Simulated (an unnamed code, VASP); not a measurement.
# GaN: VASP beside the unnamed code, part 2 of 2

Aim: how closely do two programs agree when they are given the same cell, functional and k mesh?  The cell is a member of a volume series, scaled by 0.985 from a relaxed one, so a pressure remains.

VASP 6.6.1 and the unnamed code.

So far. Step 3 (unnamed code: single point, LDA): The run ends at a pressure of 1.93 GPa, with forces up to 0.0039 eV/Å.

## (6) VASP: single point, r2SCAN

Level of this step: r2SCAN; plane waves and PAW (Ga_d, N) (VASP).

A single point gives forces, pressure and levels at one fixed geometry, so differences don't come from the geometry; what else differs is listed under the comparison. The cell compared in this pair holds 45.06 Å³, against 43.79 Å³ for the pair before.

The input asks for a relaxation, which ended at its first step since no free force or stress exceeded the threshold; so it serves as a single point.

INCAR

```
SYSTEM = GaN
PREC = Accurate
ENCUT = 520
EDIFF = 1E-06
NELM = 100
ISMEAR = 0
SIGMA = 0.03
LREAL = .FALSE.
ALGO = Normal
METAGGA = R2SCAN
LASPH = .TRUE.
NBANDS = 24
LORBIT = 11
LWAVE = .FALSE.
LCHARG = .FALSE.
KPAR = 8
IBRION = 2
NSW = 30
ISIF = 4
EDIFFG = -0.01
```

POSCAR

```
GaN
1.0
    3.1734071703      0.0000000000      0.0000000000
   -1.5867035852      2.7482512261      0.0000000000
    0.0000000000      0.0000000000      5.1668253015
Ga N
2 2
Direct
    0.3333333333      0.6666666667      0.0916093792
    0.6666666667      0.3333333333      0.5916093792
    0.3333333333      0.6666666667      0.4683906208
    0.6666666667      0.3333333333      0.9683906208
```

KPOINTS

```
Automatic mesh
0
Gamma
9 9 4
0 0 0
```

PAW data sets: Ga_d and N (PBE family, release 64).

Run with:

```
$ mpirun -np 8 vasp_std
```

Numbers of over 12 decimals in the logs are rounded to 6 here.

What it wrote:

```text
[banner, memory and clock lines left out]
running    8 mpi-ranks, on    1 nodes
[...]
[... a notice as in an earlier step ...]

|                                                                             |
|               ----> ADVICE to this user running VASP <----                  |
|                                                                             |
|     You enforced a specific xc type in the INCAR file but a different       |
|     [... a line on the potential file left out ...]
|     I HOPE YOU KNOW WHAT YOU ARE DOING!                                     |
|                                                                             |

 LDA part: xc-table for (None), standard interpolation
 POSCAR, INCAR and KPOINTS ok, starting setup
[...]
entering main loop
       N       E                     dE             d eps       ncg     rms          rms(c)
DAV:   1     0.256421925137E+03    0.25642E+03   -0.18677E+04  1856   0.292E+03
DAV:   2    -0.195204910094E+02   -0.27594E+03   -0.26486E+03  1904   0.532E+02
DAV:   3    -0.526931708460E+02   -0.33173E+02   -0.32895E+02  2104   0.148E+02
DAV:   4    -0.536611596207E+02   -0.96799E+00   -0.96698E+00  2168   0.287E+01
[...]
DAV:  12    -0.438159669274E+02   -0.90057E-05   -0.20110E-05  2240   0.479E-02    0.136E-02
DAV:  13    -0.438159653163E+02    0.16111E-05   -0.40846E-06  2088   0.608E-02    0.335E-03
DAV:  14    -0.438159649427E+02    0.37359E-06   -0.18945E-06  1272   0.121E-02
   1 F= -.43815965E+02 E0= -.43815965E+02  d E =-.438160E+02
[...]
reached required accuracy - stopping structural energy minimisation
```

Parts of OUTCAR (step 6):

```text
  Total        0.8698109      0.8698109      0.8769563     -0.0000000      0.0000000      0.0000000
  in kB       30.9264043     30.9264043     31.1804612     -0.0000000      0.0000000      0.0000000
  external PRESSURE =      31.0110899 kB  Pullay stress =       0.0000000 kB

 POSITION                                       TOTAL-FORCE (eV/Angst)
 -----------------------------------------------------------------------------------
     -0.00000      1.83217      0.47333        -0.000000      0.000000      0.001958
      1.58670      0.91608      3.05674         0.000000     -0.000000      0.001958
     -0.00000      1.83217      2.42009         0.000000     -0.000000     -0.001958
      1.58670      0.91608      5.00351         0.000000     -0.000000     -0.001958
 -----------------------------------------------------------------------------------
    total drift:                                0.000001      0.000003     -0.004202

  FREE ENERGIE OF THE ION-ELECTRON SYSTEM (eV)
  ---------------------------------------------------
  free  energy   TOTEN  =       -43.8159649427 eV

  energy  without entropy=      -43.8159649427  energy(sigma->0) =      -43.81596494

[... 2 parts as in an earlier step ...]

[... 2 further parts left out ...]
[key lines of the parts left out:]
E-fermi :   5.4091
```

## (7) the unnamed code: single point, r2SCAN

The same cell, functional, mesh and smearing now go to the unnamed code, which takes its cutoff from its data sets.

The cell is a member of a volume series, scaled by 0.985 from a relaxed one, so a pressure remains.

input.yaml

```yaml
crystal:
  lattice:
    - [3.17340717, 0.0, 0.0]
    - [-1.58670359, 2.74825123, 0.0]
    - [0.0, 0.0, 5.1668253]
  atoms:
    - { symbol: Ga, position: [0.33333333, 0.66666667, 0.09160938] }
    - { symbol: Ga, position: [0.66666667, 0.33333333, 0.59160938] }
    - { symbol: "N", position: [0.33333333, 0.66666667, 0.46839062] }
    - { symbol: "N", position: [0.66666667, 0.33333333, 0.96839062] }
hamiltonian:
  xc: r2scan
  pseudopotentials: { kind: paw }
kpoints:
  mp_grid: { grid: [9, 9, 4] }
scf:
  occupations: { method: gaussian, width: 0.03 }
  n_extra_bands: 5
output:
  forces: true
  stress: true
  eigenvalues: true
```

Run with:

```
$ dft run input.yaml --threads 2 --pin off --max-ram 4608MiB --backend cpu --events-out ev --progress --plain --runs-dir out
```

What it wrote:

```text
[...]
Crystal: 4 atoms, lattice volume = 45.062 Å³
Basis set: ecut = 500 eV, 1129 PW (Γ), exchange–correlation on 96×96×160 points (64 copies of the dense FFT grid, shifted against one another)
Bands: 23, of which v1, the nominal top of the filled ones, is band 18 counted from 1 (17 counted from 0)
Symmetry: 12 space group operations
[...]
k-point 0: bands = [... 14 lower, 8.5495, 9.5932, 9.6295, 9.6295, 12.0463, 14.5270, 19.6600, 20.2846, ... 1 higher]
  k-point 1: bands = [... 14 lower, 8.7012, 8.7012, 9.4650, 9.4650, 13.2498, 14.6292, 19.2383, 19.9708, ... 1 higher]
  k-point 2: bands = [... 14 lower, 9.0765, 9.0765, 9.0765, 9.0765, 14.4735, 14.4735, 18.8801, 18.8801, ... 1 higher]
  k-point 35: bands = [... 14 lower, 5.2817, 5.2817, 8.0872, 8.0872, 16.7241, 16.7241, 17.5377, 17.5377, ... 1 higher]
[key lines of the parts left out:]
SCF converged after 7 iterations
Free energy (F): -8352.771779 eV
Fermi energy:    10.838025 eV
P = ⅓ Tr σ = 1.8747 GPa (18.747 kbar)
```

Run time: 8.1 s. Hardware: 2 threads of Arm Neoverse N1, shared host; peak memory 0.44 GiB; 16 s of CPU time.

The run ends at a pressure of 1.87 GPa.

## (8) Differences

What differs besides the data sets and the points named for the pairs above, as far as they apply: VASP keeps PBE cores, the unnamed code makes them for the functional; the cutoff is 500 eV in the unnamed code and 520 eV in VASP. Total energies have different zeros and are not compared.

Both answers:

```tsv
quantity	unnamed code	VASP	difference
pressure (GPa)	1.87	3.10	-1.23
gap on the k mesh (eV)	2.417	2.409	+0.007
```

The unnamed code's pressure holds a Pulay correction of 0.10 GPa; VASP's holds none.

## (9) What moves the difference

The difference is large enough to ask for its cause, so further runs change the set-up of one program at a time, as the table lists.

```tsv
run	difference in pressure (GPa)
as above	-1.2
cores kept as stored, as VASP does	-1.3
The unnamed code's larger PAW set (cutoff 1300 eV)	-1.1
norm-conserving potentials (cutoff 1252 eV)	-1.3
```

Wall times of the further runs, in the table's order: the unnamed code 7.8 s, the unnamed code 49 s and the unnamed code 41 s, on 2 threads of Arm Neoverse N1, shared host.

## (10) VASP: single point, PBE with D3(BJ)

With cell and atoms fixed, the geometry can't cause a difference; cores, projectors, grids and the points listed under the comparison can. The cell compared in this pair holds 45.41 Å³, against 45.06 Å³ for the pair before.

The input asks for a relaxation, which ended at its first step since no free force or stress exceeded the threshold; so it serves as a single point.

INCAR: that of step 6 with these lines changed.

```diff
@@ -9,4 +9,4 @@
 ALGO = Normal
-METAGGA = R2SCAN
-LASPH = .TRUE.
+GGA = PE
+IVDW = 12
 NBANDS = 24
```

POSCAR

```
GaN
1.0
    3.1806498324      0.0000000000      0.0000000000
   -1.5903249161      2.7545235553      0.0000000000
    0.0000000000      0.0000000000      5.1827484495
Ga N
2 2
Direct
    0.3333333333      0.6666666667      0.0916745828
    0.6666666667      0.3333333333      0.5916745828
    0.3333333333      0.6666666667      0.4683254172
    0.6666666667      0.3333333333      0.9683254172
```

KPOINTS is that of step 6.

Run with:

```
$ mpirun -np 8 vasp_std
```

What it wrote:

```text
[banner, memory and clock lines left out]
running    8 mpi-ranks, on    1 nodes
[...]
[... a notice as in an earlier step ...]

 LDA part: xc-table for (Slater+PW92), standard interpolation
 POSCAR, INCAR and KPOINTS ok, starting setup
[...]
entering main loop
       N       E                     dE             d eps       ncg     rms          rms(c)
DAV:   1     0.273736785614E+03    0.27374E+03   -0.18279E+04  1840   0.281E+03
DAV:   2     0.473140969855E+01   -0.26901E+03   -0.25722E+03  1904   0.520E+02
DAV:   3    -0.273905129692E+02   -0.32122E+02   -0.31824E+02  2120   0.144E+02
DAV:   4    -0.283165695785E+02   -0.92606E+00   -0.92499E+00  2152   0.275E+01
[...]
DAV:  12    -0.242863716163E+02   -0.10810E-04   -0.11690E-04  1856   0.794E-02    0.179E-02
DAV:  13    -0.242863721995E+02   -0.58324E-06   -0.36879E-05  2296   0.931E-02    0.163E-02
DAV:  14    -0.242863720432E+02    0.15629E-06   -0.65688E-06  2288   0.272E-02
   1 F= -.25309431E+02 E0= -.25309431E+02  d E =-.253094E+02
[...]
reached required accuracy - stopping structural energy minimisation
```

OUTCAR, selected parts (step 10):

```text
 Edisp (eV)   -1.02306

  Total       0.79578     0.79578     0.79443     0.00000     0.00000     0.00000
  in kB      28.07881    28.07881    28.03138     0.00000     0.00000     0.00000
  external pressure =       28.06 kB  Pullay stress =        0.00 kB

 POSITION                                       TOTAL-FORCE (eV/Angst)
 -----------------------------------------------------------------------------------
     -0.00000      1.83635      0.47513        -0.000000      0.000000      0.005816
      1.59032      0.91817      3.06650         0.000000     -0.000000      0.005816
     -0.00000      1.83635      2.42721         0.000000     -0.000000     -0.005816
      1.59032      0.91817      5.01859        -0.000000      0.000000     -0.005816
 -----------------------------------------------------------------------------------
    total drift:                               -0.000001     -0.000002      0.001322

  FREE ENERGIE OF THE ION-ELECTRON SYSTEM (eV)
  ---------------------------------------------------
  free  energy   TOTEN  =       -25.3094309215 eV

  energy  without entropy=      -25.3094309215  energy(sigma->0) =      -25.30943092

[... 2 parts as in an earlier step ...]

[... 2 further parts left out ...]
[key lines of the parts left out:]
E-fermi :   5.5521
```

## (11) the unnamed code: single point, PBE with D3(BJ)

The same cell, functional, mesh and smearing now go to the unnamed code, which takes its cutoff from its data sets.

The cell is a member of a volume series, scaled by 0.985 from a relaxed one, so a pressure remains.

input.yaml, the sections that differ from step 7:

```yaml
crystal:
  lattice:
    - [3.18064983, 0.0, 0.0]
    - [-1.59032492, 2.75452356, 0.0]
    - [0.0, 0.0, 5.18274845]
  atoms:
    - { symbol: Ga, position: [0.33333333, 0.66666667, 0.09167458] }
    - { symbol: Ga, position: [0.66666667, 0.33333333, 0.59167458] }
    - { symbol: "N", position: [0.33333333, 0.66666667, 0.46832542] }
    - { symbol: "N", position: [0.66666667, 0.33333333, 0.96832542] }
hamiltonian:
  xc: pbe
  pseudopotentials: { kind: paw }
  dispersion: d3bj
# kpoints, scf, output: as in step 7
```

Run with:

```
$ dft run input.yaml --threads 2 --pin off --max-ram 4608MiB --backend cpu --events-out ev --progress --plain --runs-dir out
```

What it wrote:

```text
[...]
Crystal: 4 atoms, lattice volume = 45.407 Å³
Basis set: ecut = 420 eV, 893 PW (Γ), exchange–correlation on 48×48×72 points (8 copies of the dense FFT grid, shifted against one another)
Bands: 23, of which v1, the nominal top of the filled ones, is band 18 counted from 1 (17 counted from 0)
Symmetry: 12 space group operations
[...]
k-points: 36 of 324 (time reversal used)
[...]
k-point 0: bands = [... 14 lower, 8.7531, 9.7480, 9.7906, 9.7906, 11.7337, 14.0882, 19.0109, 19.7304, ... 1 higher]
  k-point 1: bands = [... 14 lower, 8.8979, 8.8979, 9.6320, 9.6320, 12.9319, 14.1928, 18.6193, 19.3597, ... 1 higher]
  k-point 2: bands = [... 14 lower, 9.2587, 9.2587, 9.2587, 9.2587, 14.0740, 14.0740, 18.2914, 18.2914, ... 1 higher]
  k-point 35: bands = [... 14 lower, 5.5725, 5.5725, 8.3029, 8.3029, 16.2353, 16.2353, 17.1274, 17.1274, ... 1 higher]
[key lines of the parts left out:]
SCF converged after 6 iterations
Free energy (F): -8336.828311 eV
Fermi energy:    10.762315 eV
P = ⅓ Tr σ = 2.7951 GPa (27.951 kbar)
```

It took 3.2 s on 2 threads; peak memory 0.33 GiB.

The run ends at a pressure of 2.80 GPa, with forces up to 0.0051 eV/Å.

## (12) Side by side

What differs besides the data sets and the points named for the pairs above, as far as they apply: VASP leaves aspherical gradient terms in its spheres out (LASPH is not set), the unnamed code keeps them. Total energies have different zeros and are not compared.

Both answers:

```tsv
quantity	unnamed code	VASP	difference
pressure (GPa)	2.80	2.81	-0.01
gap on the k mesh (eV)	1.943	1.950	-0.007
```

The unnamed code's pressure holds a Pulay correction of 0.52 GPa; VASP's holds none.

## (13) Summary of results

```json
{
 "difference in pressure (single point, LDA, volume scaled by 0.985)": "-1.2 GPa",
 "difference in pressure (single point, r2SCAN, volume scaled by 0.985)": "-1.2 GPa",
 "difference in gap on the k mesh (single point, PBE with D3(BJ), volume scaled by 0.985)": "-0.0068 eV"
}
```

What this shows: The difference in pressure is -1.2 GPa (single point, r2SCAN), beyond the 1 GPa picked in this series as the mark of a large difference. For single point, LDA: no further run halves the difference in pressure; only the unnamed code's side was varied, and the unnamed code's runs with other potentials lie closer to each other than to VASP, which for this quantity points to VASP's side; this was not tested here. For single point, r2SCAN: no further run halves the difference in pressure; only the unnamed code's side was varied, and the unnamed code's runs with other potentials lie closer to each other than to VASP, which for this quantity points to VASP's side; this was not tested here. 6 further runs on this material are not shown. Differences of this kind measure data sets and numerical settings, not the functional's error against experiment.

[Lines on the potential files, build, host, timing and source positions are cut from VASP's logs without a mark.]

[Logs are printed without paths, hosts, clocks, repeated set-up lines and the standing remarks that a program may print on its own settings, such as how far it seeks lower states.]

[Hosts, paths, dates, database ids (printed as entryN), source tags and the programs' standing remarks are cut or masked in the printed files.]
